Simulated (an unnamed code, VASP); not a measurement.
# Cross-check of HgS (Metacinnabar) between VASP and the unnamed code, part 2 of 3

Wanted: the spread between two codes on one cell, functional and k mesh. The cell is taken from a series of VASP runs on this material, whose earlier steps may have relaxed, scaled or displaced it; both programs get it as it stands.

VASP 6.6.1 and the unnamed code.

So far: The structure; VASP: band structure, HSE06.

## 3. The unnamed code: band structure, HSE06

Level of this step: the unnamed code beside VASP: Kohn-Sham DFT, plane waves, HSE06 (unnamed code).

The unnamed code runs on its default PAW (the set named soft_2) files.

The same cell, functional, mesh and smearing now go to the unnamed code, which takes its cutoff from its data sets.

The input, input.yaml:

```yaml
crystal:
  lattice:
    - [0.0, 2.92585, 2.92585]
    - [2.92585, 0.0, 2.92585]
    - [2.92585, 2.92585, 0.0]
  atoms:
    - { symbol: Hg, position: [0.0, 0.0, 0.0] }
    - { symbol: S, position: [0.75, 0.75, 0.75] }
hamiltonian:
  xc: { exchange: pbe, correlation: pbe, exx: { coeff: 0.25, omega: 0.2 } }
  pseudopotentials: { kind: paw }
kpoints:
  mp_grid: { grid: [4, 4, 4] }
  band_path:
    path:
      - [0.0, 0.0, 0.0]
      - [0.5, 0.0, 0.5]
      - [0.5, 0.22222, 0.72222]
      - [0.40278, 0.34722, 0.75]
      - [0.125, 0.125, 0.25]
      - [0.27778, 0.27778, 0.27778]
      - [0.55556, 0.38889, 0.55556]
      - [0.58333, 0.25, 0.66667]
      - [0.5, 0.30556, 0.69444]
      - [0.48611, 0.48611, 0.52778]
      - [0.625, 0.25, 0.625]
      - [0.5, 0.0, 0.5]
    npoints: 1
scf:
  occupations: { method: gaussian, width: 0.03 }
  n_extra_bands: 7
output:
  forces: true
  stress: true
  eigenvalues: true
  write_density: true
  write_potential: true
  elf: true
  volumetric_format: npy
```

Started as:

```
$ dft run input.yaml --threads 4 --pin off --max-ram 9216MiB --backend cpu --events-out ev --progress --plain --runs-dir out
```

Numbers of over 12 decimals in the logs are rounded to 6 here.

The log of the run:

```text
Warning: output.stress: scf.convergence.dr2_threshold = 1e-7 eV (the SCF's general default) is looser than the 2e-10 eV advised for a printed stress (1e-10 eV for each atom of the cell: 2). What an SCF threshold leaves in a stress goes as its square root, and in the free energy as the threshold itself, and one threshold admits the most on a small cell: [figures from the program's tests cut] Set scf.convergence.dr2_threshold to 2e-10 eV or tighter. The threshold is an SCF's pass mark: one that does not reach it within its budget of iterations ends unconverged, or closes short of it on a stop that the run arms, and scf.convergence.dr2_threshold's page says what that costs each kind of run
Warning: output.stress: scf.exx.energy_threshold = 1e-6 eV is looser than the 2e-8 eV advised for a stress under a hybrid functional (1e-8 eV for each atom of the cell: 2). Every SCF of the exchange loop can meet its threshold on dr2 while the loop round them stops early: no threshold on dr2 bounds what that leaves in the stress. Set scf.exx.energy_threshold to 2e-8 eV or tighter. The threshold is the loop's pass mark: a loop that does not reach it within its budget of cycles ends unconverged, and scf.exx.energy_threshold's page has the law
scf.n_extra_bands = 7 over 13 filled bands (N_el = 26.0): the run solves 20 bands
Engine: dft, aarch64-unknown-linux-gnu
Pseudopotentials: kind: paw
Pseudopotential: Hg, paw, valence charge 20, recommended cutoff 420 eV (normal), Hg.paw
Pseudopotential: S, paw, valence charge 6, recommended cutoff 420 eV (normal), S.paw
Functional definition: unnamed
  parameter a_1 = 0.25
  parameter omega_1 = 0.2/angstrom
  exchange = pbe_x + (-a_1)*pbe_x_sr(omega_1) + a_1*exact_x_sr(omega_1)
  correlation = pbe_c
Crystal: 2 atoms, lattice volume = 50.094 Å³
Basis set: ecut = 420 eV, 941 PW (Γ), exchange–correlation on 60×60×60 points (8 copies of the dense FFT grid, shifted against one another)
Bands: 20, of which v1, the nominal top of the filled ones, is band 13 counted from 1 (12 counted from 0)
Symmetry: 24 space group operations
Space group: F-43m (ITA 216), of the structure as read, at distance tolerance 3.7e-5 Å
k-points: 8 of 64 (time reversal used)
Non-local potential: Hg, projectors of the file, l = 0: 3, l = 1: 2, l = 2: 2, l = 3: 1
Non-local potential: S, projectors of the file, l = 0: 2, l = 1: 2, l = 2: 2
PAW form: soft (Blöchl's): semilocal exchange-correlation on the pseudo side does not see the compensation charge
PAW frozen core: Hg, regenerated for the run's functional, and the local potential with it (the file was generated under x = pbe(κ = 0.804, μ = 0.219515), c = pbe(β = 0.066725))
PAW frozen core: S, regenerated for the run's functional, and the local potential with it (the file was generated under x = pbe(κ = 0.804, μ = 0.219515), c = pbe(β = 0.066725))
PAW one-centre angular grid: Hg, 590 points (default); XC on 64 Gauss nodes
PAW one-centre angular grid: S, 110 points (default); XC on 64 Gauss nodes
Initial density: superposition of atomic densities (neutral atoms: chi_scale 0, normalization atom), corrected by the library's trained network
Initial wavefunctions: pseudopotential atomic-orbital guess
Functional: x = pbe(κ = 0.804, μ = 0.219515), c = pbe(β = 0.066725), warm-up for x = pbe(κ = 0.804, μ = 0.219515) + 0.25 (exact − pbe) at short range (hse, ω = 0.2 Å⁻¹), c = pbe(β = 0.066725)
SCF iter   1: F=—  HF=-14715.711922 eV  |F-HF|=—  |Δ(HF+E_count)|=         —  Δρ=2.35e-3  dr2=1.96e-3  ethr=1.77e-3  ⟨swp⟩=9.9  Hψ=787  notcnv=0
preconditioner: auto → none  [insulator: Δε(μ)=1.392 eV  Ē_g=13.949 eV  σ=0.030 eV  W_gap=0.67  n_scr=14 (ndim 8)  ℏωp=22.3 eV  f_vac=0.120  D(μ)=1.61/eV (n_scr^D=14)]
iter 2 solved again at ethr=6.44e-7 eV; its pass at ethr=7.54e-6 eV (dr2=1.68e-4 eV) is discarded
SCF iter   2: F=—  HF=-14715.711538 eV  |F-HF|=—  |Δ(HF+E_count)|=   3.84e-4  Δρ=5.03e-4  dr2=1.67e-4  ethr=6.44e-7  ⟨swp⟩=2.1  Hψ=704  notcnv=0  defer=1
SCF iter   3: F=—  HF=-14715.711528 eV  |F-HF|=—  |Δ(HF+E_count)|=   9.77e-6  Δρ=2.62e-4  dr2=1.33e-5  ethr=6.42e-7  ⟨swp⟩=3.1  Hψ=325  notcnv=0
SCF iter   4: F=—  HF=-14715.711551 eV  |F-HF|=—  |Δ(HF+E_count)|=   2.33e-5  Δρ=9.67e-5  dr2=1.62e-6  ethr=5.10e-8  ⟨swp⟩=3.0  Hψ=299  notcnv=0
SCF iter   5: F=—  HF=-14715.711559 eV  |F-HF|=—  |Δ(HF+E_count)|=   7.41e-6  Δρ=1.10e-5  dr2=2.57e-8  ethr=6.24e-9  ⟨swp⟩=3.0  Hψ=325  notcnv=0
SCF iter   6: F=-14715.711559 eV  HF=-14715.711559 eV  |F-HF|=2.08e-9  |Δ(HF+E_count)|=   2.85e-7  Δρ=1.03e-6  dr2=4.98e-10  ethr=9.88e-11  ⟨swp⟩=3.4  Hψ=342  notcnv=0
SCF 1 converged in 6 iterations: F = -14715.711559 eV  dr2 = 4.98e-10
  greatest PAW one-centre occupation: 1.000 electrons in one spin orbital (limit 2), on the Hg atom at site 0 (counted from 0), in its partial waves of l = 0
Initial density: handed on by an earlier stage of this run
Initial wavefunctions: those handed on with the density
Functional: x = pbe(κ = 0.804, μ = 0.219515) + 0.25 (exact − pbe) at short range (hse, ω = 0.2 Å⁻¹), c = pbe(β = 0.066725)
Exchange kernel: α = 0.2500, screened, ω = 0.2000 Å⁻¹, Wigner–Seitz truncation, v(0) = 1108.5667 eV·Å³, q-mesh 4×4×4, nearest image of the exchange supercell L = 16.55 Å, pair-density grid 18×18×18, without the augmentation charges, whose exchange is taken in its separable form by FFT convolution over the k-point mesh (sized by the pseudopotential files, 24×24×24 at the most), smooth part of the exact exchange by density-matrix convolution
Frozen-core exchange: fock
iter 1 solved again at ethr=8.96e-5 eV; its pass at ethr=1.00e-1 eV (dr2=2.33e-2 eV) is discarded
SCF iter   1: F=—  HF=-14719.629526 eV  |F-HF|=—  |Δ(HF+E_count)|=         —  Δρ=8.51e-3  dr2=2.46e-2  ethr=8.96e-5  ⟨swp⟩=4.6  Hψ=744  notcnv=0
preconditioner: auto → none  [insulator: Δε(μ)=0.310 eV  Ē_g=15.944 eV  σ=0.030 eV  W_gap=1.00  n_scr=14 (ndim 8)  ℏωp=22.3 eV  f_vac=0.120  D(μ)=0.00/eV (n_scr^D=0)]
SCF iter   2: F=—  HF=-14719.621217 eV  |F-HF|=—  |Δ(HF+E_count)|=   8.31e-3  Δρ=3.49e-3  dr2=3.85e-3  ethr=8.82e-5  ⟨swp⟩=3.0  Hψ=369  notcnv=0
[...]
SCF iter   4: F=—  HF=-14719.620574 eV  |F-HF|=—  |Δ(HF+E_count)|=   9.36e-5  Δρ=2.41e-4  dr2=1.47e-3  ethr=1.41e-6  ⟨swp⟩=3.0  Hψ=292  notcnv=0
SCF iter   5: F=—  HF=-14719.633300 eV  |F-HF|=—  |Δ(HF+E_count)|=   1.27e-2  Δρ=1.00e-3  dr2=4.69e-4  ethr=1.06e-7  ⟨swp⟩=4.1  Hψ=488  notcnv=0
SCF iter   6: F=—  HF=-14719.633145 eV  |F-HF|=—  |Δ(HF+E_count)|=   1.55e-4  Δρ=9.57e-5  dr2=2.61e-5  ethr=1.06e-7  ⟨swp⟩=3.9  Hψ=390  notcnv=0
SCF iter   7: F=-14719.633318 eV  HF=-14719.633324 eV  |F-HF|=6.25e-6  |Δ(HF+E_count)|=   1.79e-4  Δρ=1.42e-4  dr2=1.01e-5  ethr=8.12e-9  ⟨swp⟩=4.1  Hψ=499  notcnv=0
SCF 2 stopped early in 7 iterations: F = -14719.633318 eV  dr2 = 1.01e-5
  greatest PAW one-centre occupation: 1.001 electrons in one spin orbital (limit 2), on the Hg atom at site 0 (counted from 0), in its partial waves of l = 0
hybrid outer 1: dexx = +1.436e-2 eV, tail = 4.94e-5 eV
Exchange kernel: α = 0.2500, screened, ω = 0.2000 Å⁻¹, Wigner–Seitz truncation, v(0) = 1108.5667 eV·Å³, q-mesh 4×4×4, nearest image of the exchange supercell L = 16.55 Å, pair-density grid 18×18×18, without the augmentation charges, whose exchange is taken in its separable form by FFT convolution over the k-point mesh (sized by the pseudopotential files, 24×24×24 at the most), smooth part of the exact exchange by density-matrix convolution
Frozen-core exchange: fock
SCF iter   1: F=—  HF=-14719.633284 eV  |F-HF|=—  |Δ(HF+E_count)|=         —  Δρ=7.01e-5  dr2=2.77e-6  ethr=9.49e-7  ⟨swp⟩=3.8  Hψ=343  notcnv=0
preconditioner: auto → none  [insulator: Δε(μ)=0.477 eV  Ē_g=15.876 eV  σ=0.030 eV  W_gap=1.00  n_scr=14 (ndim 8)  ℏωp=22.3 eV  f_vac=0.128  D(μ)=0.00/eV (n_scr^D=0)]
SCF iter   2: F=—  HF=-14719.633283 eV  |F-HF|=—  |Δ(HF+E_count)|=   4.56e-7  Δρ=2.03e-5  dr2=1.38e-6  ethr=5.64e-9  ⟨swp⟩=3.0  Hψ=345  notcnv=0
SCF iter   3: F=—  HF=-14719.633308 eV  |F-HF|=—  |Δ(HF+E_count)|=   2.50e-5  Δρ=2.55e-5  dr2=2.74e-7  ethr=2.16e-10  ⟨swp⟩=4.1  Hψ=467  notcnv=0
SCF iter   4: F=—  HF=-14719.633308 eV  |F-HF|=—  |Δ(HF+E_count)|=   9.89e-8  Δρ=5.96e-6  dr2=2.70e-8  ethr=2.16e-10  ⟨swp⟩=3.0  Hψ=332  notcnv=0
SCF iter   5: F=—  HF=-14719.633308 eV  |F-HF|=—  |Δ(HF+E_count)|=  8.20e-10  Δρ=1.01e-6  dr2=2.33e-8  ethr=1.54e-11  ⟨swp⟩=3.0  Hψ=308  notcnv=0
SCF iter   6: F=-14719.633308 eV  HF=-14719.633308 eV  |F-HF|=2.95e-9  |Δ(HF+E_count)|=   1.62e-7  Δρ=4.40e-6  dr2=6.87e-9  ethr=1.38e-12 (applied; sched 1.00e-12)  ⟨swp⟩=4.9  Hψ=441  notcnv=0
SCF 3 converged in 6 iterations: F = -14719.633308 eV  dr2 = 6.87e-9
  Residual-converged pass: ⟨swp⟩=2.0  Hψ=182  notcnv=0  max |occ|·‖R‖ = 2.4e-6 eV (tolerance 2.4e-6 eV)  dr2=6.87e-9  dr2_onsite=5.29e-11  max |Δocc| = 6.3e-40
hybrid outer 2: dexx = +4.174e-7 eV, tail = 3.01e-8 eV, Δε = 2.76e-3 eV (about 8.64e-5 eV left of the loop's levels)
NSCF: frozen V_eff on 12 k-points
hybrid SCF converged: 2 outer / 13 inner (+6 warm-up), last move |dexx| = 4.17e-7 eV, tail = 3.01e-8 eV
Stability not checked: this state was not tested for a lower state beside it, because the functional holds exact exchange (a hybrid, or Hartree-Fock), whose exchange loop this test does not read (fock_operator; see scf.lower_state_search)
Free energy (F): -14719.633308 eV
Frozen-core exchange: fock
Harris-Foulkes:  -14719.633308 eV  (|F-HF|=2.95e-9)
Internal energy: -14719.633308 eV  (E = F + TS)
E sigma→0 (E₀):  -14719.633308 eV
Fermi energy:    8.000900 eV
--- Per-component energies (eV) ---
  E_band       = -550.702687
  E_kinetic    = 709.603329
  E_local      = -3431.972184  (includes V_loc(G=0)·N_el)
  E_nonlocal   = 103.942370
  E_hartree    = 1462.095487
  E_xc         = -252.806916
  E_vxc        = -276.799130  (∫ρ·V_xc dr)
  E_exx        = -89.529179  (= α·E_x^exact, valence–valence)
  E_paw        = -10522.704729  (= ΣΔE_a)
  E_vpaw       = -400.613058  (= ΣTr[D̂ρ^β])
  E_aug_tail   = 0.000963  (compensation charges beyond the density's cutoff)
  E_ewald      = -2696.337119
  E_core_change = -1.925330  (= ΣΔE_core)
  E_smearing   = -0.000000  (= −TS)
  E_closure    = -0.000000  (closes the sum)
  Σ components = -14719.633308   (vs F -14719.633308, Δ=0.00e0)
--- Forces (eV/Å), atoms counted from 1 ---
  atom   1  Hg    -0.00000000     0.00000000     0.00000000
  atom   2  S      0.00000000    -0.00000000     0.00000000
  max |Σ_I F_I| component: 3.15e-16 eV/Å
--- Stress (GPa, compression-positive) ---
        2.505051       0.000000      -0.000000
       -0.000000       2.505051       0.000000
        0.000000       0.000000       2.505051
  P = ⅓ Tr σ = 2.5051 GPa (25.051 kbar)
--- Band table (eV; the first three rows and the last of 8) ---
  k-point 0: bands = [... 9 lower, 0.5899, 7.7621, 7.7621, 7.7621, 8.2376, 14.8330, 14.8330, 14.8330, ... 3 higher]
  k-point 1: bands = [... 9 lower, 0.5955, 4.6336, 7.2140, 7.2140, 10.1237, 14.4051, 15.4588, 15.4588, ... 3 higher]
  k-point 2: bands = [... 9 lower, 1.0388, 1.8721, 6.6978, 6.6978, 10.3533, 15.5999, 15.5999, 15.8628, ... 3 higher]
  k-point 7: bands = [... 9 lower, 1.4217, 2.2399, 4.7457, 5.1970, 12.8034, 14.0234, 15.6381, 16.6452, ... 3 higher]
```

Run time: 19 s. Hardware: 4 threads of Arm Neoverse V1, shared host; peak memory 0.64 GiB.

## 4. Comparison

Known differences besides the potentials themselves: exact exchange at q = 0 is treated differently, which shows on coarse meshes; VASP keeps PBE cores, the unnamed code makes them for the functional; the data sets hold 26 valence electrons in the unnamed code (default PAW (the set named soft_2) files) and 18 in VASP; the cutoff is 420 eV in the unnamed code and 350 eV in VASP; VASP takes a coarser grid for exact exchange (PRECFOCK = Fast). Total energies have different zeros and are not compared.

Both answers:

| quantity | unnamed code | VASP | difference |
| --- | --- | --- | --- |
| gap over the path points (eV) | 0.475 | 0.478 | -0.003 |

Levels at points of the path, from each program's valence-band top (eV; 4 filled, then empty):

| k (reciprocal lattice) | unnamed code | VASP |
| --- | --- | --- |
| 0.000 0.000 0.000 | -7.17 0.00 0.00 0.00 0.48 7.07 7.07 | -7.15 0.00 0.00 0.00 0.48 7.08 7.08 |
| 0.500 0.000 0.500 | -6.69 -5.27 -2.53 -2.53 4.27 4.28 9.71 | -6.67 -5.28 -2.53 -2.53 4.26 4.27 9.77 |
| 0.500 0.222 0.722 | -6.35 -5.51 -3.00 -2.56 5.01 6.13 8.04 | -6.33 -5.52 -3.01 -2.57 5.02 6.14 8.07 |
| 0.403 0.347 0.750 | -6.44 -5.49 -3.11 -2.11 4.49 5.75 9.03 | -6.42 -5.50 -3.12 -2.11 4.48 5.77 9.07 |
| 0.125 0.125 0.250 | -7.15 -2.30 -0.88 -0.26 2.37 6.36 7.50 | -7.13 -2.31 -0.88 -0.26 2.38 6.38 7.52 |
| 0.278 0.278 0.278 | -7.16 -3.52 -0.64 -0.64 2.45 6.78 7.76 | -7.14 -3.53 -0.64 -0.64 2.45 6.82 7.77 |
| 0.556 0.389 0.556 | -6.65 -5.67 -2.08 -1.37 3.60 6.78 8.32 | -6.63 -5.68 -2.09 -1.37 3.61 6.79 8.34 |
| 0.583 0.250 0.667 | -6.43 -5.49 -3.10 -2.18 4.58 5.79 8.83 | -6.41 -5.50 -3.10 -2.18 4.58 5.80 8.87 |
| 0.500 0.306 0.694 | -6.44 -5.47 -3.03 -2.25 4.85 6.32 7.64 | -6.43 -5.47 -3.03 -2.25 4.85 6.34 7.67 |
| 0.486 0.486 0.528 | -6.72 -5.87 -1.15 -1.09 2.68 7.68 7.88 | -6.70 -5.89 -1.15 -1.09 2.68 7.69 7.88 |

Among the levels compared at these points, filled levels agree within 22 meV and empty ones within 56 meV.

[end of part 2 of 3]

[Lines on the potential files, build, host, timing and source positions are cut from VASP's logs without a mark.]

[Logs are printed without paths, hosts, clocks, repeated set-up lines and the standing remarks that a program may print on its own settings, such as how far it seeks lower states.]

[Hosts, paths, dates, database ids (printed as entryN), source tags and the programs' standing remarks are cut or masked in the printed files.]
